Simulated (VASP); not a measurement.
# Which magnetic order does FeGe take?, part 2 of 3

Is FeGe a ferromagnet or an antiferromagnet at this level? The start is a cell from a database of measured crystal structures.

VASP 6.6.1, plane waves and PAW; the level of theory is named at each step.

Still holding for the runs below: The magnetic state follows from one typed start and may not be the lowest.

So far, largest spin moment in the PAW sphere (μB): step 2 (relax in the ferromagnetic state) 1.08. The relaxed cell has a = 4.604 Å (conventional setting).

The database entry behind the starting cell differs from later determinations by our own check (about 0.2 % short), so it need not match the best structure at ambient conditions.

## 3. Magnetic order, start order fm, signs ++++

This step: PBEsol, spin-polarised, from parallel moments; plane waves and PAW (Ge, Fe) (VASP 6.6.1).

Each run starts from other signs of the moments at the same geometry and cutoff; gentle mixing helps it keep them. Any wave vector in a name is a fraction of the reciprocal vectors of the first cell as typed.

INCAR reads:

```
SYSTEM = FeGe
PREC = Normal
ENCUT = 350
EDIFF = 1E-06
NELM = 150
ISMEAR = 0
SIGMA = 0.05
LREAL = .FALSE.
ALGO = Normal
GGA = PS
NBANDS = 38
ISPIN = 2
MAGMOM = 0 0 0 0 3 3 3 3
LASPH = .TRUE.
LMAXMIX = 4
LORBIT = 11
LWAVE = .FALSE.
LCHARG = .TRUE.
AMIX = 0.2
BMIX = 1E-04
AMIX_MAG = 0.8
BMIX_MAG = 1E-04
```

POSCAR reads:

```
FeGe
1.0
    4.6039692375      0.0000000000      0.0000000000
    0.0000000000      4.6039692375      0.0000000000
    0.0000000000      0.0000000000      4.6039692375
Ge Fe
4 4
Direct
    0.1583243951      0.3416756049      0.6583243951
    0.3416756049      0.6583243951      0.1583243951
    0.6583243951      0.1583243951      0.3416756049
    0.8416756049      0.8416756049      0.8416756049
    0.8638126877      0.6361873123      0.3638126877
    0.6361873123      0.3638126877      0.8638126877
    0.3638126877      0.8638126877      0.6361873123
    0.1361873123      0.1361873123      0.1361873123
```

KPOINTS reads:

```
Automatic mesh
0
Gamma
4 4 4
0 0 0
```

The projector-augmented-wave data sets are Ge and Fe (PBE family, release 64).

On the command line:

```bash
$ mpirun -np 1 vasp_std
```

The program printed:

```text
[banner, memory and clock lines left out]
running    1 mpi-ranks, on    1 nodes
 distrk:  each k-point on    1 cores,    1 groups
 distr:  one band on    1 cores,    1 groups

 POSCAR found type information on POSCAR GeFe
 POSCAR found :  2 types and       8 ions
 [... a notice as in an earlier step ...]

 LDA part: xc-table for (Slater+PW92), standard interpolation
 POSCAR, INCAR and KPOINTS ok, starting setup
 FFT: planning ... GRIDC
 FFT: planning ... GRID_SOFT
 FFT: planning ... GRID
 WAVECAR not read
 entering main loop
       N       E                     dE             d eps       ncg     rms          rms(c)
DAV:   1     0.285493215999E+03    0.28549E+03   -0.14815E+04  1672   0.100E+03
DAV:   2    -0.399908595996E+02   -0.32548E+03   -0.30724E+03  1672   0.284E+02
DAV:   3    -0.610565085758E+02   -0.21066E+02   -0.19703E+02  1974   0.855E+01
DAV:   4    -0.616969918500E+02   -0.64048E+00   -0.63376E+00  2124   0.147E+01
DAV:   5    -0.617100981520E+02   -0.13106E-01   -0.13100E-01  2012   0.170E+00    0.280E+01
DAV:   6    -0.575429004179E+02    0.41672E+01   -0.24078E+01  2374   0.608E+01    0.114E+01
DAV:   7    -0.572153706751E+02    0.32753E+00   -0.22722E+00  2376   0.189E+01    0.798E+00
DAV:   8    -0.569953558270E+02    0.22001E+00   -0.44140E-01  2188   0.379E+00    0.358E+00
DAV:   9    -0.569379274600E+02    0.57428E-01   -0.12014E-01  2180   0.293E+00    0.175E+00
DAV:  10    -0.569339925715E+02    0.39349E-02   -0.69025E-03  2208   0.584E-01    0.703E-01
DAV:  11    -0.569323637983E+02    0.16288E-02   -0.27315E-03  2436   0.519E-01    0.264E-01
DAV:  12    -0.569314452295E+02    0.91857E-03   -0.27194E-03  1846   0.461E-01    0.111E-01
DAV:  13    -0.569313986708E+02    0.46559E-04   -0.28255E-04  2198   0.113E-01    0.587E-02
DAV:  14    -0.569314188375E+02   -0.20167E-04   -0.55619E-05  2014   0.770E-02    0.248E-02
DAV:  15    -0.569314215915E+02   -0.27540E-05   -0.76520E-06  2070   0.210E-02    0.131E-02
DAV:  16    -0.569314206950E+02    0.89656E-06   -0.12865E-06  1080   0.112E-02
   1 F= -.56931421E+02 E0= -.56926726E+02  d E =-.938863E-02  mag=     3.9793
```

It took 80 s on 1 MPI rank of Intel Xeon Platinum 8259CL at 2.50GHz (Skylake/Cascade Lake), shared host; peak memory 0.17 GiB.

OUTCAR, selected parts (step 3):

```text
  LATTYP: Found a simple cubic cell.
 ALAT       =     4.6039692375

 Found     11 irreducible k-points:

   k-points           NKPTS =     11   k-points in BZ     NKDIM =     11   number of bands    NBANDS=     38

   ENCUT  =  350.0 eV  25.72 Ry    5.07 a.u.   7.02  7.02  7.02*2*pi/ulx,y,z

   NELECT =      48.0000    total number of electrons

 E-fermi :   7.3252

 spin component 1
 k-point     1 :       0.0000    0.0000    0.0000
  band No.  band energies     occupation
    ...
     23       6.5621      1.00000
     24       6.5621      1.00000
     25       7.2031      0.99972
     26       7.2031      0.99972
     27       7.2031      0.99972
     28       9.3823      0.00000
     29       9.3823      0.00000
     30       9.3823      0.00000
     31      10.3278      0.00000
     32      10.3278      0.00000
    ...

 k-point     2 :       0.2500    0.0000    0.0000
  band No.  band energies     occupation
    ...
     22       6.4643      1.00000
     23       6.6004      1.00000
     24       6.7180      1.00000
     25       7.0091      1.00000
     26       7.0574      1.00000
     27       8.1478      0.00000
     28       8.5690      0.00000
     29       8.8433      0.00000
     30       9.1104      0.00000
     31       9.4266      0.00000
    ...

 k-point     3 :       0.5000    0.0000    0.0000
  band No.  band energies     occupation
    ...
     22       6.3404      1.00000
     23       6.6912      1.00000
     24       6.6912      1.00000
     25       6.8731      1.00000
     26       6.8731      1.00000
     27       8.3787      0.00000
     28       8.3787      0.00000
     29       8.4483      0.00000
     30       8.4483      0.00000
     31      11.3335      0.00000
    ...

 k-point     4 :       0.2500    0.2500    0.0000
  band No.  band energies     occupation
    ...
     22       6.2881      1.00000
     23       6.5101      1.00000
     24       6.6837      1.00000
     25       6.8433      1.00000
     26       7.1195      1.00000
     27       8.0362      0.00000
     28       8.5355      0.00000
     29       9.0413      0.00000
     30       9.3351      0.00000
     31       9.6153      0.00000
    ...

  Total        0.0983899      0.0983899      0.0983899      0.0000000      0.0000000      0.0000000
  in kB        1.6153400      1.6153400      1.6153400      0.0000000      0.0000000      0.0000000
  external PRESSURE =       1.6153400 kB  Pullay stress =       0.0000000 kB

  energy-cutoff  :      350.00
  volume of cell :       97.59
      direct lattice vectors                 reciprocal lattice vectors
     4.603969238  0.000000000  0.000000000     0.217203884  0.000000000  0.000000000
     0.000000000  4.603969238  0.000000000     0.000000000  0.217203884  0.000000000
     0.000000000  0.000000000  4.603969238     0.000000000  0.000000000  0.217203884

 POSITION                                       TOTAL-FORCE (eV/Angst)
 -----------------------------------------------------------------------------------
      0.72892      1.57306      3.03091        -0.006058      0.006058     -0.006058
      1.57306      3.03091      0.72892         0.006058     -0.006058     -0.006058
      3.03091      0.72892      1.57306        -0.006058     -0.006058      0.006058
      3.87505      3.87505      3.87505         0.006058      0.006058      0.006058
      3.97697      2.92899      1.67498        -0.004224      0.004224     -0.004224
      2.92899      1.67498      3.97697         0.004224     -0.004224     -0.004224
      1.67498      3.97697      2.92899        -0.004224     -0.004224      0.004224
      0.62700      0.62700      0.62700         0.004224      0.004224      0.004224
 -----------------------------------------------------------------------------------
    total drift:                               -0.000000     -0.000000     -0.000000

  FREE ENERGIE OF THE ION-ELECTRON SYSTEM (eV)
  ---------------------------------------------------
  free  energy   TOTEN  =       -56.9314206950 eV

  energy  without entropy=      -56.9220320656  energy(sigma->0) =      -56.92672638

 total charge
# of ion       s       p       d       tot
------------------------------------------
    1        1.118   1.285   0.159   2.561
    2        1.118   1.285   0.159   2.561
    3        1.118   1.285   0.159   2.561
    4        1.118   1.285   0.159   2.561
    5        0.396   0.537   6.505   7.438
    6        0.396   0.537   6.505   7.438
    7        0.396   0.537   6.505   7.438
    8        0.396   0.537   6.505   7.438
--------------------------------------------------
tot          6.052   7.287  26.656  39.996

[... 5 parts as in an earlier step ...]

[... 10 further parts left out ...]
```

Numbers from this step:

- electronic cycles: 16
- free energy (TOTEN): -56.9314 eV
- energy at zero smearing: -56.9267 eV
- Fermi energy: 7.325 eV

Spin density in the ac plane at fractional y = 0.136, with atoms of Ge and Fe within 0.2 Å of it.

Ten even steps from '_' (0.0 e/Å³) to '@' (1.3 e/Å³), each cell a mean:
```
____________________________
____________________________
____________________________
____________________________
____________________________
____________________________
____________________________
____________________________
____________________________
..--==::____________________
--%%@@++..__________________
--%%@@++..__________________
..----..____________________
```
Columns run along a (4.6 Å), rows up along c (4.6 Å). Atoms in or near the plane, at fractional coordinates: Ge at (0.66, 0.34), Fe at (0.14, 0.14).

Valence density in the ac plane at fractional y = 0.136, with atoms of Ge and Fe within 0.2 Å of it. It is the smooth field of the valence electrons, not physical close to the nuclei.

Values in e/Å³, 13 rows by 14 columns, each cell a mean:
```
0.4 0.5 0.5 0.4 0.3 0.2 0.2 0.2 0.3 0.3 0.3 0.3 0.3 0.3
0.3 0.3 0.3 0.3 0.3 0.2 0.2 0.2 0.3 0.3 0.3 0.3 0.3 0.3
0.3 0.3 0.3 0.3 0.3 0.3 0.2 0.3 0.3 0.3 0.3 0.3 0.2 0.2
0.3 0.3 0.4 0.4 0.4 0.3 0.3 0.3 0.3 0.3 0.3 0.2 0.2 0.2
0.2 0.3 0.4 0.4 0.4 0.3 0.3 0.3 0.3 0.3 0.2 0.2 0.2 0.2
0.2 0.3 0.3 0.4 0.3 0.3 0.3 0.3 0.4 0.4 0.3 0.2 0.2 0.2
0.2 0.2 0.3 0.3 0.3 0.3 0.3 0.4 0.4 0.4 0.3 0.3 0.2 0.2
0.2 0.3 0.3 0.3 0.3 0.3 0.4 0.4 0.2 0.1 0.2 0.4 0.3 0.3
0.4 0.6 0.6 0.4 0.3 0.3 0.4 0.4 0.1 0.0 0.1 0.4 0.4 0.3
1.1 2.4 2.8 1.5 0.5 0.3 0.3 0.4 0.3 0.2 0.3 0.4 0.4 0.4
2.3 5.6 6.6 3.5 0.9 0.3 0.3 0.3 0.4 0.4 0.4 0.4 0.4 0.5
2.2 5.5 6.5 3.4 0.9 0.3 0.2 0.3 0.3 0.3 0.3 0.3 0.3 0.5
0.9 2.1 2.5 1.4 0.4 0.2 0.2 0.2 0.3 0.3 0.3 0.3 0.3 0.4
```
Columns run along a (4.6 Å), rows up along c (4.6 Å). Atoms in or near the plane, at fractional coordinates: Ge at (0.66, 0.34), Fe at (0.14, 0.14).

The largest moment at the end is 1.08 μB, and the moments of the cell sum to 3.98 μB.

## 4. Magnetic order, start order AFM 1, signs ++--

This step: PBEsol, spin-polarised, from moments of both signs; plane waves and PAW (Ge, Fe) (VASP 6.6.1).

INCAR, as its differences from that of step 3:

```diff
@@ -12,3 +12,3 @@
 ISPIN = 2
-MAGMOM = 0 0 0 0 3 3 3 3
+MAGMOM = 0 0 0 0 3 3 -3 -3
 LASPH = .TRUE.
```

POSCAR is that of step 3.

KPOINTS is that of step 3.

On the command line:

```bash
$ mpirun -np 1 vasp_std
```

The program printed:

```text
[... set-up lines as in an earlier step ...]
 entering main loop
       N       E                     dE             d eps       ncg     rms          rms(c)
DAV:   1     0.287819630073E+03    0.28782E+03   -0.14602E+04  4104   0.101E+03
DAV:   2    -0.394736345429E+02   -0.32729E+03   -0.30569E+03  4104   0.284E+02
DAV:   3    -0.614880924547E+02   -0.22014E+02   -0.20225E+02  4758   0.882E+01
DAV:   4    -0.621866700425E+02   -0.69858E+00   -0.68845E+00  5218   0.153E+01
DAV:   5    -0.622010338405E+02   -0.14364E-01   -0.14352E-01  5046   0.190E+00    0.282E+01
DAV:   6    -0.573389347719E+02    0.48621E+01   -0.24112E+01  5934   0.637E+01    0.118E+01
DAV:   7    -0.569172656139E+02    0.42167E+00   -0.23837E+00  5722   0.218E+01    0.803E+00
DAV:   8    -0.567919791830E+02    0.12529E+00   -0.51658E-01  6498   0.807E+00    0.401E+00
DAV:   9    -0.567655544762E+02    0.26425E-01   -0.34267E-01  6412   0.750E+00    0.148E+00
DAV:  10    -0.567737151836E+02   -0.81607E-02   -0.43629E-02  5288   0.178E+00    0.106E+00
DAV:  11    -0.567740354582E+02   -0.32027E-03   -0.92558E-03  6674   0.193E+00    0.618E-01
DAV:  12    -0.567761779610E+02   -0.21425E-02   -0.43938E-03  6566   0.125E+00    0.410E-01
DAV:  13    -0.567773613686E+02   -0.11834E-02   -0.14232E-03  6450   0.733E-01    0.277E-01
DAV:  14    -0.567781773475E+02   -0.81598E-03   -0.80588E-04  6568   0.614E-01    0.187E-01
DAV:  15    -0.567787678665E+02   -0.59052E-03   -0.62823E-04  6484   0.514E-01    0.143E-01
DAV:  16    -0.567792134822E+02   -0.44562E-03   -0.58130E-04  6648   0.599E-01    0.992E-02
DAV:  17    -0.567795125942E+02   -0.29911E-03   -0.68312E-04  6376   0.624E-01    0.526E-02
DAV:  18    -0.567796673806E+02   -0.15479E-03   -0.44688E-04  6470   0.443E-01    0.354E-02
DAV:  19    -0.567797274628E+02   -0.60082E-04   -0.12787E-04  6780   0.242E-01    0.250E-02
DAV:  20    -0.567797659657E+02   -0.38503E-04   -0.11415E-04  6524   0.291E-01    0.121E-02
DAV:  21    -0.567797816003E+02   -0.15635E-04   -0.78473E-05  6450   0.148E-01    0.833E-03
DAV:  22    -0.567797877420E+02   -0.61417E-05   -0.32067E-05  6622   0.153E-01    0.517E-03
DAV:  23    -0.567797905414E+02   -0.27994E-05   -0.22644E-05  6404   0.752E-02    0.254E-03
DAV:  24    -0.567797912788E+02   -0.73741E-06   -0.34236E-06  3552   0.196E-02
   1 F= -.56779791E+02 E0= -.56777538E+02  d E =-.450560E-02  mag=     0.0000
```

It took 3.8 min on 1 MPI rank; peak memory 0.2 GiB.

Parts of OUTCAR (step 4):

```text
 Found     27 irreducible k-points:

   k-points           NKPTS =     27   k-points in BZ     NKDIM =     27   number of bands    NBANDS=     38

   NELECT =      48.0000    total number of electrons

 E-fermi :   7.2670

 spin component 1
 k-point     1 :       0.0000    0.0000    0.0000
  band No.  band energies     occupation
    ...
     20       6.9776      1.00000
     21       6.9989      1.00000
     22       7.0172      1.00000
     23       7.1760      0.99500
     24       7.2011      0.96887
     25       7.6158      0.00000
     26       7.6823      0.00000
     27       7.7509      0.00000
     28       9.5145      0.00000
     29       9.5448      0.00000
    ...

 k-point     2 :       0.2500    0.0000    0.0000
  band No.  band energies     occupation
    ...
     20       6.5768      1.00000
     21       6.8330      1.00000
     22       7.0686      1.00000
     23       7.1857      0.98929
     24       7.2063      0.95717
     25       7.4352      0.00000
     26       7.5598      0.00000
     27       8.4492      0.00000
     28       8.9029      0.00000
     29       9.1396      0.00000
    ...

 k-point     3 :       0.0000    0.2500    0.0000
  band No.  band energies     occupation
    ...
     20       6.5796      1.00000
     21       6.8355      1.00000
     22       7.0698      1.00000
     23       7.1586      0.99892
     24       7.2149      0.92987
     25       7.4590      0.00000
     26       7.5485      0.00000
     27       8.4490      0.00000
     28       8.9040      0.00000
     29       9.1394      0.00000
    ...

 k-point     4 :       0.0000    0.0000    0.2500
  band No.  band energies     occupation
    ...
     20       6.5697      1.00000
     21       6.8449      1.00000
     22       7.0549      1.00000
     23       7.1973      0.97571
     24       7.2057      0.95853
     25       7.4531      0.00000
     26       7.5390      0.00000
     27       8.4487      0.00000
     28       8.9061      0.00000
     29       9.1388      0.00000
    ...

  Total       -1.5221505     -1.5518496     -1.5903937      0.0000000      0.0000000      0.0000000
  in kB      -24.9902694    -25.4778607    -26.1106680      0.0000000      0.0000000      0.0000000
  external PRESSURE =     -25.5262660 kB  Pullay stress =       0.0000000 kB

 POSITION                                       TOTAL-FORCE (eV/Angst)
 -----------------------------------------------------------------------------------
      0.72892      1.57306      3.03091         0.195338     -0.190330      0.194768
      1.57306      3.03091      0.72892        -0.195338      0.190330      0.194768
      3.03091      0.72892      1.57306         0.195338      0.190330     -0.194768
      3.87505      3.87505      3.87505        -0.195338     -0.190330     -0.194768
      3.97697      2.92899      1.67498         0.062643     -0.086854      0.075106
      2.92899      1.67498      3.97697        -0.062643      0.086854      0.075106
      1.67498      3.97697      2.92899         0.062643      0.086854     -0.075106
      0.62700      0.62700      0.62700        -0.062643     -0.086854     -0.075106
 -----------------------------------------------------------------------------------
    total drift:                               -0.000001     -0.000001     -0.000000

  FREE ENERGIE OF THE ION-ELECTRON SYSTEM (eV)
  ---------------------------------------------------
  free  energy   TOTEN  =       -56.7797912788 eV

  energy  without entropy=      -56.7752856750  energy(sigma->0) =      -56.77753848

 total charge
# of ion       s       p       d       tot
------------------------------------------
    1        1.116   1.278   0.162   2.556
    2        1.116   1.278   0.162   2.556
    3        1.116   1.278   0.162   2.556
    4        1.116   1.278   0.162   2.556
    5        0.393   0.533   6.519   7.445
    6        0.393   0.533   6.519   7.445
    7        0.393   0.533   6.519   7.445
    8        0.393   0.533   6.519   7.445
--------------------------------------------------
tot          6.034   7.245  26.723  40.002

 magnetization (x)
# of ion       s       p       d       tot
------------------------------------------
    1       -0.000   0.002  -0.000   0.001
    2       -0.000   0.002  -0.000   0.001
    3        0.000  -0.002   0.000  -0.001
    4        0.000  -0.002   0.000  -0.001
    5        0.002   0.003   0.221   0.226
    6        0.002   0.003   0.221   0.226
    7       -0.002  -0.003  -0.221  -0.226
    8       -0.002  -0.003  -0.221  -0.226
--------------------------------------------------
tot          0.000   0.000   0.000   0.000

[... 7 parts as in an earlier step ...]

[... 5 further parts left out ...]
```

The gap is read on the k-mesh alone, so it is an upper bound where the band edges lie off the mesh. The gap is under twice the smearing width, so the edge states are partly filled and the run can't tell a small gap from a semimetal.

A gap read on the k-mesh alone can miss the band edges.

This step gave:

| Quantity | Value |
| --- | --- |
| electronic cycles | 24 |
| free energy (TOTEN) | -56.7798 eV |
| energy at zero smearing | -56.7775 eV |
| Fermi energy | 7.267 eV |
| metallic | no |
| gap on the k-mesh | 0.09440 eV |
| least direct gap on the k-mesh | 0.1148 eV |

Spin moment in the PAW sphere by atom:

```tsv
atom	spin moment in the PAW sphere (μB)
Ge1	0.001
Ge2	0.001
Ge3	-0.001
Ge4	-0.001
Fe5	0.226
Fe6	0.226
Fe7	-0.226
Fe8	-0.226
```

Force by atom:

```tsv
atom	x (eV/Å)	y (eV/Å)	z (eV/Å)	size
Ge1	0.195	-0.190	0.195	0.335
Ge2	-0.195	0.190	0.195	0.335
Ge3	0.195	0.190	-0.195	0.335
Ge4	-0.195	-0.190	-0.195	0.335
Fe5	0.063	-0.087	0.075	0.131
Fe6	-0.063	0.087	0.075	0.131
Fe7	0.063	0.087	-0.075	0.131
Fe8	-0.063	-0.087	-0.075	0.131
```

Spin density in the ac plane at fractional y = 0.136, with atoms of Ge and Fe within 0.2 Å of it.

Values in e/Å³, 13 rows by 14 columns, each cell a mean:
```
-0.01 -0.01 -0.01 -0.01  0.00  0.00  0.00  0.00  0.00  0.00  0.00  0.00  0.00  0.00
 0.00  0.00  0.00  0.00  0.00  0.00  0.00  0.00  0.00  0.00  0.00  0.00  0.00  0.00
 0.00  0.00  0.00  0.00  0.00  0.00  0.00  0.00  0.00  0.00  0.00  0.00  0.00  0.00
 0.00  0.00  0.00  0.00  0.00  0.00  0.00  0.00  0.00  0.00  0.00  0.00  0.00  0.00
 0.00  0.00  0.00  0.00  0.00  0.00  0.00  0.00  0.00  0.00  0.00  0.00  0.00  0.00
 0.00  0.00  0.00  0.00  0.00  0.00  0.00  0.00  0.00  0.00  0.00  0.00  0.00  0.00
 0.00  0.00  0.00  0.00  0.00  0.00  0.00  0.00  0.00  0.00  0.00  0.00  0.00  0.00
 0.00  0.00  0.00  0.00  0.00  0.00  0.00  0.00  0.00  0.00  0.00  0.00  0.00  0.00
-0.01 -0.02 -0.02 -0.01  0.00  0.00  0.00  0.00  0.00  0.00  0.00  0.00  0.00  0.00
-0.03 -0.11 -0.13 -0.06 -0.01  0.00  0.00  0.00  0.00  0.00  0.00  0.00  0.00  0.00
-0.08 -0.23 -0.27 -0.13 -0.02  0.00  0.00  0.00  0.00  0.00  0.00  0.00  0.00 -0.01
-0.08 -0.22 -0.27 -0.13 -0.02  0.00  0.00  0.00  0.00  0.00  0.00  0.00  0.00 -0.01
-0.03 -0.09 -0.12 -0.05 -0.01  0.00  0.00  0.00  0.00  0.00  0.00  0.00  0.00 -0.01
```
Columns run along a (4.6 Å), rows up along c (4.6 Å). Atoms in or near the plane, at fractional coordinates: Ge at (0.66, 0.34), Fe at (0.14, 0.14).

Valence density in the ac plane at fractional y = 0.136, with atoms of Ge and Fe within 0.2 Å of it. It is the smooth field of the valence electrons, not physical close to the nuclei.

Ten steps, logarithmic in the rise over the least value, from '0' (0.0 e/Å³) to '9' (6.6 e/Å³), each cell a mean:
```
44443333333333
33433333344333
33443333333333
33444333333333
33444333333323
33444334443332
33333334444333
33333344323433
44543344202444
67864344333444
79985434444444
79985333333334
57864333333334
```
Columns run along a (4.6 Å), rows up along c (4.6 Å). Atoms in or near the plane, at fractional coordinates: Ge at (0.66, 0.34), Fe at (0.14, 0.14).

The largest moment at the end is 0.23 μB, and the moments of the cell sum to 0.00 μB.

[end of part 2 of 3]

[Lines on the potential files, build, host, timing and source positions are cut from VASP's logs without a mark.]

[Logs are printed without paths, hosts, clocks, repeated set-up lines and the standing remarks that a program may print on its own settings, such as how far it seeks lower states.]

[Hosts, paths, dates, database ids (printed as entryN), source tags and the programs' standing remarks are cut or masked in the printed files.]

[Runs that stopped without an error message from VASP are left out.]

[In band tables of VASP the shares of atoms and orbitals are scaled to a sum of 1 inside the atoms' spheres.]
